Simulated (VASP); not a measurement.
# MgSi11N15 (a cell with a defect) in VASP: notebook, part 2 of 2

VASP 6.6.1. The steps go on from the part before.

**3. Single point, PBE**

Input file INCAR:

```
PREC = Accurate ; ENCUT = 520
EDIFF = 1E-6 ; ISMEAR = 0
SIGMA = 0.01 ; LREAL = F
LASPH = T ; NELM = 120
ALGO = Normal ; ISIF = 2
LWAVE = F ; LCHARG = F
GGA = PE ; NELECT = 120.0
NBANDS = 80 ; GGA_COMPAT = F
```

Input file KPOINTS:

```
Automatic mesh
0
Gamma
  1 1 1
  0.25 0.25 0.25
```

Input file POSCAR:

```
MgSi11N15
1.0
    7.6633883346      0.0000000000      0.0000000000
   -3.8316941673      6.6366889768      0.0000000000
    0.0000000000      0.0000000000      5.8522779955
Si N Mg
11 15 1
Direct
    0.2208089122      0.8105313050      0.3619970654
    0.3962710170      0.2309731571      0.1261884316
    0.8070595314      0.5828583100      0.1262671170
    0.1764732070      0.3961853876      0.3702615505
    0.5837738772      0.7674758545      0.3641201385
    0.7654007593      0.1832859015      0.1256541198
    0.2208205717      0.8103041852      0.8875187904
    0.9358241320      0.7457025595      0.6256218439
    0.1775512186      0.3963284469      0.8783473404
    0.5839877174      0.7680573936      0.8846096755
    0.8092370522      0.0882310188      0.6247568387
    0.3278601234      0.6603640355      0.3784206520
    0.6554755262      0.3278900921      0.1297957119
    0.9573555268      0.6589934507      0.3645202579
    0.2981866413      0.9654068989      0.1249247272
    0.6707242959      0.7072813475      0.1244496832
    0.3407078012      0.3139345895      0.3639396675
    0.0252951566      0.3288159804      0.1237392918
    0.6845350287      0.0303351720      0.3693161155
    0.3280906748      0.6603786491      0.8650511800
    0.9568403422      0.6591481837      0.8872925486
    0.2126193387      0.9179141757      0.6252266426
    0.7230828720      0.7809586284      0.6248120779
    0.3446547651      0.3171069138      0.8878307212
    0.0288869453      0.3092830088      0.6248723700
    0.6836930615      0.0315446320      0.8800309780
    0.4181172343      0.2173773922      0.6254344629
```

Potentials or basis: VASP PAW PBE potentials, release 64 (Si, N, Mg).

Command:

```console
> cat potpaw_PBE.64/Si/POTCAR potpaw_PBE.64/N/POTCAR potpaw_PBE.64/Mg/POTCAR > POTCAR
> mpirun -np 1 vasp_std > vasp.out
```

OUTCAR:

```text
PREC = Accurate
   ENCUT = 520
   EDIFF = 1E-6
   ISMEAR = 0
   LREAL = F
   LASPH = T
   NELM = 120
   ISIF = 2
   GGA = PE
   NELECT = 120.0

 ion  position               nearest neighbor table
   1  0.221  0.811  0.362-  12 1.72  15 1.73  14 1.76  22 1.76   8 2.51   7 2.78   5 2.96   4 3.02
                             7 3.08   3 3.08  27 3.11   2 3.12
   2  0.396  0.231  0.126-  17 1.67  24 1.67  13 1.74  15 1.78  27 2.93   4 2.93   9 2.94  27 2.94
                             3 2.95   6 3.03   1 3.12   7 3.13
   3  0.807  0.583  0.126-  13 1.70  14 1.71  21 1.72  16 1.73   6 2.92   2 2.95   5 3.05  10 3.06
                             1 3.08   7 3.09   8 3.14   8 3.14
   4  0.176  0.396  0.370-  17 1.67  18 1.76  12 1.76  25 1.79   9 2.88   2 2.93   9 2.97   5 2.99
                            11 3.01   1 3.02   6 3.08  27 3.17
   5  0.584  0.767  0.364-  12 1.71  16 1.71  19 1.76  23 1.84  11 2.67  10 2.81   1 2.96   4 2.99
                            10 3.05   3 3.05   6 3.10
   6  0.765  0.183  0.126-  13 1.69  18 1.73  19 1.75  26 1.76   3 2.92   2 3.03  11 3.07  11 3.08
                             4 3.08   9 3.10   5 3.10  10 3.10
   7  0.221  0.810  0.888-  20 1.72  15 1.73  21 1.76  22 1.76   8 2.51   1 2.78  10 2.96   9 3.02
                             1 3.08   3 3.09  27 3.11   2 3.13
   8  0.936  0.746  0.626-  14 1.71  21 1.71  23 1.78  22 1.86   7 2.51   1 2.51   3 3.14   3 3.14

   9  0.178  0.396  0.878-  24 1.67  18 1.76  20 1.76  25 1.78   4 2.88   2 2.94   4 2.97  10 2.99
                            11 3.01   7 3.02   6 3.10  27 3.16
  10  0.584  0.768  0.885-  20 1.71  16 1.71  26 1.77  23 1.83  11 2.66   5 2.81   7 2.96   9 2.99
                             5 3.05   3 3.06   6 3.10
  11  0.809  0.088  0.625-  25 1.69  19 1.71  26 1.71  23 2.10  10 2.66   5 2.67   4 3.01   9 3.01
                             6 3.07   6 3.08
  12  0.328  0.660  0.378-   5 1.71   1 1.72   4 1.76
  13  0.655  0.328  0.130-   6 1.69   3 1.70   2 1.74
  14  0.957  0.659  0.365-   8 1.71   3 1.71   1 1.76
  15  0.298  0.965  0.125-   1 1.73   7 1.73   2 1.78
  16  0.671  0.707  0.124-   5 1.71  10 1.71   3 1.73
  17  0.341  0.314  0.364-   4 1.67   2 1.67  27 1.92
  18  0.025  0.329  0.124-   6 1.73   9 1.76   4 1.76
  19  0.685  0.030  0.369-  11 1.71   6 1.75   5 1.76
  20  0.328  0.660  0.865-  10 1.71   7 1.72   9 1.76
[... 205 lines left out ...]
   LEPSILON=     F    determine dielectric tensor
   LRPA    =     F    only Hartree local field effects (RPA)
 non-spin polarized calculation
 Gauss-broadening in eV      SIGMA  =   0.01
  energy-cutoff  :      520.00
  volume of cell :      297.64
 maximum number of plane-waves:      8005
 NGX is ok and might be reduce to    60
   NGX = 29   NGY = 29   NGZ = 21

 number of electron     119.9999996 magnetization

 Free energy of the ion-electron system (eV)
  ---------------------------------------------------
  ext. energy  EPLUGINS =         0.00000000
  ---------------------------------------------------
  free energy    TOTEN  =      -218.94168875 eV

  energy without entropy =     -218.94168875  energy(sigma->0) =     -218.94168875

 E-fermi :   5.9643     XC(G=0): -10.4074

 val. band max:        5.8723242064   @ k =  -0.2500   0.5000   0.2500
 cond. band min:       9.4921805495   @ k =  -0.2500   0.5000   0.2500
 fundamental gap:      3.6198563432
 Fermi energy:         5.9642910033

 k-point     1 :       0.2500    0.2500    0.2500
  band No.  band energies     occupation
      1     -11.9589      2.00000
      2     -11.4149      2.00000
      3     -10.7478      2.00000
      4     -10.4405      2.00000
      5     -10.1563      2.00000
      6      -9.7931      2.00000
[... 439 lines left out ...]
     71      12.2507      0.00000
     72      12.5776      0.00000
 [bands above 72 left out]

------------------------ aborting loop because EDIFF is reached ----------------------------------------

  FORCE on cell =-STRESS in cart. coord.  units (eV):
  Direction    XX          YY          ZZ          XY          YZ          ZX
  --------------------------------------------------------------------------------------
  -------------------------------------------------------------------------------------
  Total        0.0534161      0.4093622      5.3507655     -4.5564943      0.0598129      0.1320808
  in kB        0.2875314      2.2035406     28.8024382    -24.5269851      0.3219649      0.7109728
  external PRESSURE =      10.4311701 kB  Pullay stress =       0.0000000 kB

 VOLUME and BASIS-vectors are now :
 -----------------------------------------------------------------------------
  energy-cutoff  :      520.00
  volume of cell :      297.64
      direct lattice vectors                 reciprocal lattice vectors
     7.663388335  0.000000000  0.000000000     0.130490581  0.075338772  0.000000000
    -3.831694167  6.636688977  0.000000000     0.000000000  0.150677545  0.000000000
     0.000000000  0.000000000  5.852277995     0.000000000  0.000000000  0.170873633

 POSITION                                       TOTAL-FORCE (eV/Angst)
 -----------------------------------------------------------------------------------
     -1.41356      5.37924      2.11851        -0.083104     -0.044909      0.048878
      2.15176      1.53290      0.73849        -0.058763      0.105226     -0.039641
      3.95148      3.86825      0.73895        -0.021678     -0.052013     -0.043659
     -0.16568      2.62936      2.16687        -0.030485      0.010984      0.003625
      1.53295      5.09350      2.13093         0.066762     -0.037606      0.003520
      5.16327      1.21641      0.73536         0.081637      0.055572     -0.084635
[... 19 lines left out ...]
      5.11854      0.20935      5.15019         0.005392      0.040893      0.068795
      2.37127      1.44267      3.66022        -0.030969      0.000005      0.012785
 -----------------------------------------------------------------------------------
    total drift:                                0.000601     -0.000424      0.000193

  FREE ENERGIE OF THE ION-ELECTRON SYSTEM (eV)
  ---------------------------------------------------
  free  energy   TOTEN  =      -218.9416887467 eV

  energy  without entropy=     -218.9416887467  energy(sigma->0) =     -218.94168875
```

Run time: 3.1 min. Hardware: 1 thread of Intel Xeon Platinum 8488C (Sapphire Rapids), shared host; peak memory 0.45 GiB.

Results:

```
Free energy   : -218.9417 eV
Largest force : 0.155 eV/Å
```

Forces in eV/Å, atoms in the order of the input:
```
Si  -0.083 -0.045  0.049
Si  -0.059  0.105 -0.040
Si  -0.022 -0.052 -0.044
Si  -0.030  0.011  0.004
Si   0.067 -0.038  0.004
Si   0.082  0.056 -0.085
Si  -0.049 -0.073  0.021
Si   0.041 -0.056  0.010
Si  -0.004  0.019 -0.010
Si   0.035 -0.065  0.029
Si   0.045  0.105  0.036
N   -0.041 -0.044  0.072
N    0.065  0.087 -0.059
N   -0.006  0.072  0.033
N    0.021 -0.086 -0.025
N    0.011 -0.003  0.022
N    0.066  0.001 -0.094
N   -0.099 -0.082  0.062
N   -0.030  0.104 -0.058
N   -0.048  0.010  0.086
N    0.056  0.068 -0.106
N    0.076  0.052 -0.021
N   -0.083  0.009  0.009
N    0.014 -0.045  0.050
N    0.000 -0.153 -0.028
N    0.005  0.041  0.069
Mg  -0.031  0.000  0.013
```

Caveat: the cell carries a net charge on a neutralising background, which shifts energy and pressure; the cell is charged against a uniform background, so pressure and absolute levels hang on convention.

**4. Single point, PBE, collinear spin**

Input file INCAR:

```
PREC = Accurate
ENCUT = 520
EDIFF = 1E-6
ISMEAR = 0
SIGMA = 0.01
LREAL = F
LASPH = T
NELM = 200
ALGO = Normal
ISIF = 2
LWAVE = F
LCHARG = F
ISPIN = 2
MAGMOM = 0 0 0 0 0 0 0 0 0 0 0 0.06 0.02 0 0 0 0.14 0 0 0.05 0 0.16 0.03 0.16 0.05 0.01 0
LORBIT = 11
NUPDOWN = 1.0
GGA = PE
NBANDS = 84
GGA_COMPAT = F
```

KPOINTS is that of step 3.

Input file POSCAR:

```
MgSi11N15
1.0
    7.6633883300      0.0000000000      0.0000000000
   -3.8316941700      6.6366889800      0.0000000000
    0.0000000000      0.0000000000      5.8522780000
Si N Mg
11 15 1
Direct
    0.2293117219      0.8232099549      0.3757133751
    0.3898399553      0.2241208119      0.1261017532
    0.8198472423      0.5892701334      0.1263008450
    0.1744892568      0.4065978069      0.3689354915
    0.5932101939      0.7670511017      0.3739390006
    0.7647159539      0.1753322887      0.1260494254
    0.2289710681      0.8222993738      0.8749193691
    0.8321055143      0.5887520558      0.6254738534
    0.1754426589      0.4061738123      0.8798765722
    0.5931849022      0.7679644660      0.8741195620
    0.7753672400      0.1814413941      0.6242116009
    0.3349868776      0.6677633129      0.3684779026
    0.6557100518      0.3282339035      0.1297533877
    0.9665547308      0.6624118134      0.3717329646
    0.2935194932      0.9646742009      0.1252887776
    0.6776641420      0.7095746629      0.1238343464
    0.3260045974      0.3076879403      0.3592165122
    0.0225783677      0.3370714643      0.1235714359
    0.7013345231      0.0316636888      0.3780501178
    0.3345376724      0.6666944879      0.8772649216
    0.9657384535      0.6614189194      0.8805296440
    0.2968914473      0.9534067337      0.6256645254
    0.6709448483      0.6936599527      0.6248801158
    0.3280449627      0.3066628766      0.8903249105
    0.0347792143      0.3344033139      0.6249335399
    0.6986314651      0.0332352967      0.8724406415
    0.4489267753      0.2558909026      0.6233954083
```

Potentials or basis: VASP PAW PBE potentials, release 64 (Si, N, Mg).

Command:

```console
> cat potpaw_PBE.64/Si/POTCAR potpaw_PBE.64/N/POTCAR potpaw_PBE.64/Mg/POTCAR > POTCAR
> mpirun -np 1 vasp_std > vasp.out
```

OUTCAR:

```text
PREC = Accurate
   ENCUT = 520
   EDIFF = 1E-6
   ISMEAR = 0
   LREAL = F
   LASPH = T
   NELM = 200
   ISIF = 2
   ISPIN = 2
   LORBIT = 11
   NUPDOWN = 1.0
   GGA = PE

 ion  position               nearest neighbor table
   1  0.229  0.823  0.376-  22 1.70  15 1.74  12 1.74  14 1.76   7 2.92   7 2.93   4 3.00   8 3.03
                             5 3.03   2 3.05   3 3.09  27 3.22
   2  0.390  0.224  0.126-  17 1.68  24 1.68  15 1.74  13 1.78  27 2.94  27 2.97   4 3.00   9 3.00
                             1 3.05   7 3.06   6 3.08   3 3.08
   3  0.820  0.589  0.126-  21 1.73  14 1.74  16 1.74  13 1.75   8 2.92   8 2.93   6 2.98   5 3.06
                            10 3.07   2 3.08   1 3.09   7 3.10
[... 1202 lines left out ...]
      1.60689      5.09068      2.18839         0.015121     -0.056598      0.095313
      5.18850      1.16363      0.73768         0.104526      0.016924     -0.106480
[... 19 lines left out ...]
      5.22654      0.22057      5.10577         0.057741     -0.010248      0.150464
      2.45980      1.69827      3.64828        -0.051747     -0.051971      0.036012
 -----------------------------------------------------------------------------------
    total drift:                                0.001242     -0.000115      0.000048

  FREE ENERGIE OF THE ION-ELECTRON SYSTEM (eV)
  ---------------------------------------------------
  free  energy   TOTEN  =      -210.9449806205 eV

  energy  without entropy=     -210.9449806205  energy(sigma->0) =     -210.94498062

 total charge

# of ion       s       p       d       tot
------------------------------------------
    1        0.678   0.978   0.000   1.655
    2        0.683   1.011   0.000   1.694
    3        0.675   0.967   0.000   1.642
    4        0.678   0.981   0.000   1.659
    5        0.670   0.946   0.000   1.616
    6        0.674   0.959   0.000   1.633
[... 19 lines left out ...]
   26        1.220   2.682   0.000   3.902
   27        0.192   0.208   0.074   0.474
--------------------------------------------------
tot         26.083  51.136   0.074  77.293

 magnetization (x)

# of ion       s       p       d       tot
------------------------------------------
    1       -0.001  -0.001   0.000  -0.002
    2       -0.002  -0.004   0.000  -0.006
    3       -0.000  -0.000   0.000  -0.000
    4       -0.001  -0.002   0.000  -0.003
    5       -0.000  -0.000   0.000  -0.000
    6       -0.000  -0.000   0.000  -0.000
[... 19 lines left out ...]
   26        0.000   0.009   0.000   0.009
   27       -0.001   0.001   0.002   0.002
--------------------------------------------------
tot          0.015   0.648   0.002   0.665
```

stdout:

```text
POSCAR found type information on POSCAR SiN Mg
 POSCAR found :  3 types and      27 ions
 scaLAPACK will be used
 -----------------------------------------------------------------------------
|                                                                             |
|                                                                             |
|     You have a (more or less) 'large supercell' and for larger cells it     |
|     might be more efficient to use real-space projection operators.         |
|     Therefore, try LREAL= Auto in the INCAR file.                           |
|     Mind: For very accurate calculation, you might also keep the            |
|     reciprocal projection scheme (i.e. LREAL=.FALSE.).                      |
|                                                                             |
 -----------------------------------------------------------------------------

 LDA part: xc-table for (Slater+PW92), standard interpolation
 POSCAR, INCAR and KPOINTS ok, starting setup
 FFT: planning ... GRIDC
 FFT: planning ... GRID_SOFT
 FFT: planning ... GRID
 WAVECAR not read
 entering main loop
```

Run time: 8 min. Hardware: 1 thread of Intel Xeon Platinum 8488C (Sapphire Rapids), shared host; peak memory 0.64 GiB.

What came out:

* Free energy: -210.9450 eV
* Pressure: 2.6 GPa
* Largest force: 0.303 eV/Å
* Net moment: 1.00 μB per cell
* Site moments: Si -0.00, -0.01, +0.01, +0.00 (each value once); N +0.05, +0.02, +0.01, +0.00, +0.14, +0.15, +0.04 (each value once); Mg +0.00 μB
* Valence electrons inside the program's atomic spheres: Si 1.66, 1.69, 1.64, 1.62, 1.63, 1.65, 1.60, 1.61 (each value once); N 3.94, 3.91, 3.93, 3.92, 3.88, 3.90 (each value once); Mg 0.47

Forces in eV/Å, atoms in the order of the input:
```
Si   0.118 -0.064  0.050
Si  -0.081  0.136 -0.054
Si  -0.091 -0.013 -0.033
Si  -0.044  0.179  0.001
Si   0.015 -0.057  0.095
Si   0.105  0.017 -0.106
Si   0.068 -0.019 -0.020
Si   0.053  0.110  0.081
Si   0.101  0.023 -0.038
Si   0.009 -0.008 -0.009
Si   0.141  0.002  0.146
N   -0.091 -0.090  0.033
N    0.038  0.049 -0.060
N   -0.012 -0.008  0.164
N   -0.004 -0.089 -0.002
N    0.027 -0.027  0.056
N    0.201 -0.155 -0.117
N   -0.152 -0.116  0.118
N   -0.073  0.140 -0.225
N   -0.030  0.013  0.089
N    0.045  0.027 -0.298
N   -0.066  0.097 -0.047
N   -0.091 -0.023 -0.062
N   -0.093 -0.002  0.108
N   -0.101 -0.060 -0.058
N    0.058 -0.010  0.150
Mg  -0.052 -0.052  0.036
```

Caveat: the k points lie up to 0.54 Å⁻¹ apart; the total moment is fixed, so each spin has its own Fermi level and the state may be an excited one.
